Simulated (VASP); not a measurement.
# H8W3SeN2O12 (P6_3) in VASP: single point with PBEsol

Aim: the single point of H8W3SeN2O12 with PBEsol.

Program: VASP 6.6.1. These are calculated values, not measurements. Logs are shortened: lines on timing, memory, paths and dates and some standing lists are left out, and cuts for length are marked.

### Step 1. The cell of the first run

It takes space group P6_3 (No. 173, hexagonal). The conventional cell has a = 7.224 Å, b = 7.224 Å, c = 12.370 Å, α = 90.00°, β = 90.00°, γ = 120.00°. H (site symmetry 3) has 1 N at 1.04 Å within 1.4 Å. H (site symmetry 1) has 1 N at 1.05 Å within 1.4 Å. Within 1.4 Å of H (site symmetry 3) lie 1 N at 1.03 Å. Within 1.4 Å of H (site symmetry 1) lie 1 N at 1.04 Å. Within 2.3 Å of W (site symmetry 1) lie 6 O at 1.73 to 2.20 Å. Within 2.3 Å of Se (site symmetry 3) lie 3 O at 1.73 Å. Within 1.4 Å of N (site symmetry 3) lie 4 H at 1.04 Å. Within 1.4 Å of N (site symmetry 3) lie 4 H at 1.03 to 1.05 Å.

### Step 2. Single point, PBEsol

INCAR reads:

```
ALGO = Normal ; EDIFF = 1E-6
ENCUT = 520 ; GGA = PS
ISIF = 2 ; ISMEAR = 0
LASPH = T ; LCHARG = F
LREAL = Auto ; LWAVE = F
NBANDS = 170 ; NELM = 60
PREC = Accurate ; SIGMA = 0.1
```

KPOINTS reads:

```
k-points
0
Gamma
  3 3 2
```

POSCAR reads:

```
H8W3SeN2O12
1.0
    7.2235217864      0.0000000000      0.0000000000
   -3.6117608932      6.2557533718      0.0000000000
    0.0000000000      0.0000000000     12.3701190497
H W Se N O
16 6 2 4 24
Direct
    0.6666666667      0.3333333333      0.1508617852
    0.2535881596      0.5076377700      0.1533682937
    0.7459503896      0.2535881596      0.6533682937
    0.5076377700      0.2540496104      0.6533682937
    0.3333333333      0.6666666667      0.6508617852
    0.6666666667      0.3333333333      0.5422184530
    0.3333333333      0.6666666667      0.0422184530
    0.4041329493      0.8230827250      0.7638861270
    0.5810502243      0.4041329493      0.2638861270
    0.4923622300      0.7459503896      0.1533682937
    0.1769172750      0.5810502243      0.7638861270
    0.4189497757      0.5958670507      0.7638861270
    0.5958670507      0.1769172750      0.2638861270
    0.7464118404      0.4923622300      0.6533682937
    0.2540496104      0.7464118404      0.1533682937
    0.8230827250      0.4189497757      0.2638861270
    0.8446556474      0.6602564967      0.8937625738
    0.8156008493      0.1553443526      0.8937625738
    0.6602564967      0.8156008493      0.3937625738
    0.1553443526      0.3397435033      0.3937625738
    0.3397435033      0.1843991507      0.8937625738
    0.1843991507      0.8446556474      0.3937625738
    0.0000000000      0.0000000000      0.6622825940
    0.0000000000      0.0000000000      0.1622825940
    0.6666666667      0.3333333333      0.2350642605
    0.3333333333      0.6666666667      0.7350642605
    0.6666666667      0.3333333333      0.6251774657
    0.3333333333      0.6666666667      0.1251774657
    0.2105045927      0.8030481091      0.5289944891
    0.7894954073      0.1969518909      0.0289944891
    0.8030481091      0.5925435164      0.0289944891
    0.5925435164      0.7894954073      0.5289944891
    0.5379307543      0.0847882738      0.8470851520
    0.4531424805      0.5379307543      0.3470851520
    0.1969518909      0.4074564836      0.5289944891
    0.9152117262      0.4531424805      0.8470851520
    0.5468575195      0.4620692457      0.8470851520
    0.4620692457      0.9152117262      0.3470851520
    0.2500335356      0.1284939787      0.7220523008
    0.1215395569      0.2500335356      0.2220523008
    0.1284939787      0.8784604431      0.2220523008
    0.8715060213      0.1215395569      0.7220523008
    0.8784604431      0.7499664644      0.7220523008
    0.7499664644      0.8715060213      0.2220523008
    0.0847882738      0.5468575195      0.3470851520
    0.8734737806      0.1187704144      0.4031828776
    0.7547033662      0.8734737806      0.9031828776
    0.1187704144      0.2452966338      0.9031828776
    0.8812295856      0.7547033662      0.4031828776
    0.2452966338      0.1265262194      0.4031828776
    0.1265262194      0.8812295856      0.9031828776
    0.4074564836      0.2105045927      0.0289944891
```

Potentials or basis: VASP PAW PBE potentials, release 64 (H, W_sv, Se, N, O).

Command:

```sh
> cat potpaw_PBE.64/H/POTCAR potpaw_PBE.64/W_sv/POTCAR potpaw_PBE.64/Se/POTCAR potpaw_PBE.64/N/POTCAR potpaw_PBE.64/O/POTCAR > POTCAR
> mpirun -np 1 vasp_std > vasp.out
```

OUTCAR:

```text
EDIFF = 1E-6
   ENCUT = 520
   GGA = PS
   ISIF = 2
   ISMEAR = 0
   LASPH = T
   LREAL = Auto
   NELM = 60
   PREC = Accurate

 ion  position               nearest neighbor table
   1  0.667  0.333  0.151-  25 1.04
   2  0.254  0.508  0.153-  28 1.05
   3  0.746  0.254  0.653-  27 1.05
   4  0.508  0.254  0.653-  27 1.05
   5  0.333  0.667  0.651-  26 1.04
   6  0.667  0.333  0.542-  27 1.03
[... 8 lines left out ...]
  15  0.254  0.746  0.153-  28 1.05
  16  0.823  0.419  0.264-  25 1.04
  17  0.845  0.660  0.894-  31 1.73  51 1.86  36 1.90  47 1.95  37 1.98  43 2.20
  18  0.816  0.155  0.894-  30 1.73  47 1.86  33 1.90  48 1.95  36 1.98  42 2.20
  19  0.660  0.816  0.394-  32 1.73  49 1.86  34 1.90  46 1.95  38 1.98  44 2.20
  20  0.155  0.340  0.394-  35 1.73  46 1.86  45 1.90  50 1.95  34 1.98  40 2.20
  21  0.340  0.184  0.894-  52 1.73  48 1.86  37 1.90  51 1.95  33 1.98  39 2.20
  22  0.184  0.845  0.394-  29 1.73  50 1.86  38 1.90  49 1.95  45 1.98  41 2.20
  23  0.000  0.000  0.662-  43 1.73  39 1.73  42 1.73
  24  0.000  0.000  0.162-  40 1.73  44 1.73  41 1.73
  25  0.667  0.333  0.235-   1 1.04  13 1.04  16 1.04   9 1.04
  26  0.333  0.667  0.735-   5 1.04   8 1.04  11 1.04  12 1.04
  27  0.667  0.333  0.625-   6 1.03   3 1.05  14 1.05   4 1.05
  28  0.333  0.667  0.125-   7 1.03  15 1.05   2 1.05  10 1.05
  29  0.211  0.803  0.529-  22 1.73
  30  0.789  0.197  0.029-  18 1.73
  31  0.803  0.593  0.029-  17 1.73
  32  0.593  0.789  0.529-  19 1.73
  33  0.538  0.085  0.847-  18 1.90  21 1.98
  34  0.453  0.538  0.347-  19 1.90  20 1.98
  35  0.197  0.407  0.529-  20 1.73
  36  0.915  0.453  0.847-  17 1.90  18 1.98
  37  0.547  0.462  0.847-  21 1.90  17 1.98
  38  0.462  0.915  0.347-  22 1.90  19 1.98
  39  0.250  0.128  0.722-  23 1.73  21 2.20
  40  0.122  0.250  0.222-  24 1.73  20 2.20
  41  0.128  0.878  0.222-  24 1.73  22 2.20
[... 8 lines left out ...]
  50  0.245  0.127  0.403-  22 1.86  20 1.95
  51  0.127  0.881  0.903-  17 1.86  21 1.95
  52  0.407  0.211  0.029-  21 1.73

  LATTYP: Found a hexagonal cell.
 ALAT       =     7.2235217864
 C/A-ratio  =     1.7124775719

  Lattice vectors:

 A1 = (   7.2235217864,   0.0000000000,   0.0000000000)
 A2 = (  -3.6117608932,   6.2557533718,   0.0000000000)
 A3 = (   0.0000000000,   0.0000000000,  12.3701190497)

Analysis of symmetry for initial positions (statically):
=====================================================================
 Subroutine PRICEL returns:
 Original cell was already a primitive cell.

 Routine SETGRP: Setting up the symmetry group for a
 hexagonal supercell.

 Subroutine GETGRP returns: Found  6 space group operations
 (whereof  3 operations were pure point group operations)
 out of a pool of 24 trial point group operations.

The static configuration has the point symmetry C_3 .
 The point group associated with its full space group is C_6 .

Analysis of symmetry for dynamics (positions and initial velocities):
=====================================================================
 Subroutine PRICEL returns:
 Original cell was already a primitive cell.

 Routine SETGRP: Setting up the symmetry group for a
 hexagonal supercell.

 Subroutine GETGRP returns: Found  6 space group operations
 (whereof  3 operations were pure point group operations)
 out of a pool of 24 trial point group operations.

The dynamic configuration has the point symmetry C_3 .
 The point group associated with its full space group is C_6 .

 Subroutine INISYM returns: Found  6 space group operations
 (whereof  3 operations are pure point group operations),
 and found     1 'primitive' translations

----------------------------------------------------------------------------------------

                                     Primitive cell

  volume of cell :     558.9880

  direct lattice vectors                    reciprocal lattice vectors
     7.223521786  0.000000000  0.000000000     0.138436628  0.079926425  0.000000000
    -3.611760893  6.255753372  0.000000000     0.000000000  0.159852849  0.000000000
     0.000000000  0.000000000 12.370119050     0.000000000  0.000000000  0.080839966

  length of vectors
     7.223521786  7.223521786 12.370119050     0.159852849  0.159852849  0.080839966

  position of ions in fractional coordinates (direct lattice)
     0.666666667  0.333333333  0.150861785
     0.253588160  0.507637770  0.153368294
     0.745950390  0.253588160  0.653368294
     0.507637770  0.254049610  0.653368294
     0.333333333  0.666666667  0.650861785
     0.666666667  0.333333333  0.542218453
[... 44 lines left out ...]
     0.126526219  0.881229586  0.903182878
     0.407456484  0.210504593  0.028994489

  ion indices of the primitive-cell ions
   primitive index   ion index
                 1           1
                 2           2
                 3           3
                 4           4
                 5           5
                 6           6
[... 44 lines left out ...]
                51          51
                52          52

----------------------------------------------------------------------------------------

 KPOINTS: k-points

Automatic generation of k-mesh.
 Grid dimensions read from file:
 generate k-points for:    3    3    2

 Generating k-lattice:

  Cartesian coordinates                     Fractional coordinates (reciprocal lattice)
     0.046145543  0.026642142  0.000000000     0.333333333 -0.000000000  0.000000000
     0.000000000  0.053284283  0.000000000     0.000000000  0.333333333  0.000000000
     0.000000000  0.000000000  0.040419983     0.000000000  0.000000000  0.500000000

  Length of vectors
     0.053284283  0.053284283  0.040419983

  Shift w.r.t. Gamma in fractional coordinates (k-lattice)
     0.000000000  0.000000000  0.000000000

 Subroutine IBZKPT returns following result:
 ===========================================

 Found      6 irreducible k-points:

 Following reciprocal coordinates:
            Coordinates               Weight
  0.000000  0.000000  0.000000      1.000000
  0.333333 -0.000000  0.000000      6.000000
  0.333333  0.333333  0.000000      2.000000
  0.000000  0.000000  0.500000      1.000000
  0.333333 -0.000000  0.500000      6.000000
  0.333333  0.333333  0.500000      2.000000
   k-points           NKPTS =      6   k-points in BZ     NKDIM =      6   number of bands    NBANDS=    170
   number of dos      NEDOS =    301   number of ions     NIONS =     52
   total plane-waves  NPLWV = 279936
   dimension x,y,z NGX =    54 NGY =   54 NGZ =   96
   dimension x,y,z NGXF=   108 NGYF=  108 NGZF=  192
   ions per type =              16   6   2   4  24
   NGX,Y,Z   is equivalent  to a cutoff of  12.43, 12.43, 12.90 a.u.
   NGXF,Y,Z  is equivalent  to a cutoff of  24.86, 24.86, 25.80 a.u.
 SYSTEM =  unknown system
   PREC   = accura    normal or accurate (medium, high low for compatibility)
   ISTART =      0    job   : 0-new  1-cont  2-samecut
   ICHARG =      2    charge: 1-file 2-atom 10-const
   ISPIN  =      1    spin polarized calculation?
   LNONCOLLINEAR =      F non collinear calculations
   LSORBIT =      F    spin-orbit coupling
   LASPH  =      T    aspherical Exc in radial PAW
   ENCUT  =  520.0 eV  38.22 Ry    6.18 a.u.  13.43 13.43 23.00*2*pi/ulx,y,z
   NELM   =     60;   NELMIN=  2; NELMDL= -5     # of ELM steps
   EDIFF  = 0.1E-05   stopping-criterion for ELM
   LREAL  =      T    real-space projection
   EDIFFG = 0.1E-04   stopping-criterion for IOM
   NSW    =      0    number of steps for IOM
   IBRION =     -1    ionic relax: 0-MD 1-quasi-New 2-CG
   NFREE  =      0    steps in history (QN), initial steepest desc. (CG)
   ISIF   =      2    stress and relaxation
   ISYM   =      2    0-nonsym 1-usesym 2-fastsym
   POTIM  = 0.5000    time-step for ionic-motion
   TEBEG  =    0.0;   TEEND  =   0.0 temperature during run
   PSTRESS=    0.0 pullay stress
   NELECT =     276.0000    total number of electrons
   NUPDOWN=      -1.0000    fix difference up-down
   EMIN   =  10.00;   EMAX   =-10.00  energy-range for DOS
   EFERMI =   0.00;   METHOD = LEGACY
   ISMEAR =     0;   SIGMA  =   0.10  broadening in eV -4-tet -1-fermi 0-gaus
   EFERMI_NEDOS =   21; number of points for ismear=-14 and -15
   IALGO  =     38    algorithm
   IMIX   =      4    mixing-type and parameters
     AMIX     =   0.40;   BMIX     =  1.00
     AMIX_MAG =   1.60;   BMIX_MAG =  1.00
  volume/ion in A,a.u.               =      10.75        72.54
  Fermi-wavevector in a.u.,A,eV,Ry     =   1.293929  2.445171 22.779576  1.674252
  Thomas-Fermi vector in A             =   2.425544
   LORBIT       =      0    0 simple, 1 ext, 2 COOP (PROOUT), +10 PAW based schemes
   GGA     = PS    functional components
   LHFCALC =     F    Hartree Fock is set to
   AEXX    =    0.0000 exact exchange contribution
   IVDW    =     0    specifies the selected vdW correction
   LEPSILON=     F    determine dielectric tensor
   LRPA    =     F    only Hartree local field effects (RPA)
 non-spin polarized calculation
 Gauss-broadening in eV      SIGMA  =   0.10
  energy-cutoff  :      520.00
  volume of cell :      558.99
 maximum number of plane-waves:     15089
 NGX is ok and might be reduce to    54
   NGX = 27   NGY = 27   NGZ = 47

 number of electron     275.9999978 magnetization

 Free energy of the ion-electron system (eV)
  ---------------------------------------------------
  ext. energy  EPLUGINS =         0.00000000
  ---------------------------------------------------
  free energy    TOTEN  =      -374.41180448 eV

  energy without entropy =     -374.41180448  energy(sigma->0) =     -374.41180448

 E-fermi :   1.4982     XC(G=0):  -9.6116

 val. band max:        0.9239516439   @ k =   0.3333   0.3333   0.0000
 cond. band min:       3.5915147788   @ k =   0.3333   0.3333   0.5000
 fundamental gap:      2.6675631348
 Fermi energy:         1.4981762057

 k-point     1 :       0.0000    0.0000    0.0000
  band No.  band energies     occupation
      1     -73.2808      2.00000
      2     -73.2808      2.00000
      3     -73.2783      2.00000
      4     -73.2783      2.00000
      5     -73.2783      2.00000
      6     -73.2783      2.00000
[... 907 lines left out ...]
    149       5.0904      0.00000
    150       5.0904      0.00000
 [bands above 150 left out]

------------------------ aborting loop because EDIFF is reached ----------------------------------------

  FORCE on cell =-STRESS in cart. coord.  units (eV):
  Direction    XX          YY          ZZ          XY          YZ          ZX
  --------------------------------------------------------------------------------------
  -------------------------------------------------------------------------------------
  Total        3.2494228      3.2494228      4.7287629      0.0000000      0.0000000      0.0000000
  in kB        9.3135301      9.3135301     13.5536303      0.0000001      0.0000000      0.0000000
  external PRESSURE =      10.7268968 kB  Pullay stress =       0.0000000 kB

 VOLUME and BASIS-vectors are now :
 -----------------------------------------------------------------------------
  energy-cutoff  :      520.00
  volume of cell :      558.99
      direct lattice vectors                 reciprocal lattice vectors
     7.223521786  0.000000000  0.000000000     0.138436628  0.079926425  0.000000000
    -3.611760893  6.255753372  0.000000000     0.000000000  0.159852849  0.000000000
     0.000000000  0.000000000 12.370119050     0.000000000  0.000000000  0.080839966

 POSITION                                       TOTAL-FORCE (eV/Angst)
 -----------------------------------------------------------------------------------
      3.61176      2.08525      1.86618        -0.000000     -0.000000     -0.010196
     -0.00167      3.17566      1.89718        -0.000694     -0.010337      0.006699
      4.47249      1.58638      8.08224         0.008605     -0.005770      0.006699
      2.74937      1.58927      8.08224        -0.009299     -0.004567      0.006699
     -0.00000      4.17050      8.05124         0.000000     -0.000000     -0.010196
      3.61176      2.08525      6.70731        -0.000000     -0.000000     -0.010849
[... 44 lines left out ...]
     -2.26883      5.51275     11.17248         0.129708      0.065996      0.042900
      2.18298      1.31686      0.35867         0.127354      0.053509      0.545076
 -----------------------------------------------------------------------------------
    total drift:                               -0.000001     -0.000002     -0.008042

  FREE ENERGIE OF THE ION-ELECTRON SYSTEM (eV)
  ---------------------------------------------------
  free  energy   TOTEN  =      -374.4118044812 eV

  energy  without entropy=     -374.4118044812  energy(sigma->0) =     -374.41180448
```

Wall time 25 min (1 thread of Intel Xeon (Emerald Rapids), shared host); peak memory 0.85 GiB.

Results:

* Free energy: -374.4118 eV
* Pressure: 1.1 GPa
* Largest force: 0.562 eV/Å
* Band gap on the k mesh: 2.67 eV

Forces in eV/Å, atoms in the order of the input:
```
H    0.000  0.000 -0.010
H   -0.001 -0.010  0.007
H    0.009 -0.006  0.007
H   -0.009 -0.005  0.007
H    0.000  0.000 -0.010
H    0.000  0.000 -0.011
H    0.000  0.000 -0.011
H    0.001  0.006  0.000
H   -0.005  0.004  0.000
H    0.009  0.005  0.007
H   -0.005 -0.002  0.000
H    0.005 -0.004  0.000
H   -0.001 -0.006  0.000
H    0.001  0.010  0.007
H   -0.009  0.006  0.007
H    0.005  0.002  0.000
W   -0.115  0.074 -0.493
W    0.121  0.063 -0.493
W    0.006  0.136 -0.493
W    0.115 -0.074 -0.493
W   -0.006 -0.136 -0.493
W   -0.121 -0.063 -0.493
Se   0.000  0.000 -0.294
Se   0.000  0.000 -0.294
N    0.000  0.000  0.006
N    0.000  0.000  0.006
N    0.000  0.000 -0.007
N    0.000  0.000 -0.007
O    0.110 -0.084  0.545
O   -0.110  0.084  0.545
O   -0.017 -0.137  0.545
O   -0.127 -0.054  0.545
O   -0.089 -0.076 -0.067
O    0.021 -0.115 -0.067
O    0.017  0.137  0.545
O    0.111 -0.039 -0.067
O   -0.021  0.115 -0.067
O    0.089  0.076 -0.067
O    0.155  0.091  0.071
O   -0.001  0.180  0.071
O    0.156 -0.089  0.071
O   -0.156  0.089  0.071
O    0.001 -0.180  0.071
O   -0.155 -0.091  0.071
O   -0.111  0.039 -0.067
O   -0.130 -0.066  0.043
O   -0.008 -0.145  0.043
O   -0.122  0.079  0.043
O    0.122 -0.079  0.043
O    0.008  0.145  0.043
O    0.130  0.066  0.043
O    0.127  0.054  0.545
```

Stress tensor (GPa, compression positive):
```
0.93 0.00 0.00
0.00 0.93 0.00
0.00 0.00 1.36
```

Caveat: the PAW data sets were made with another functional, which shifts forces and pressure a little; spin-orbit coupling is left out, which moves the levels of the heavy elements.
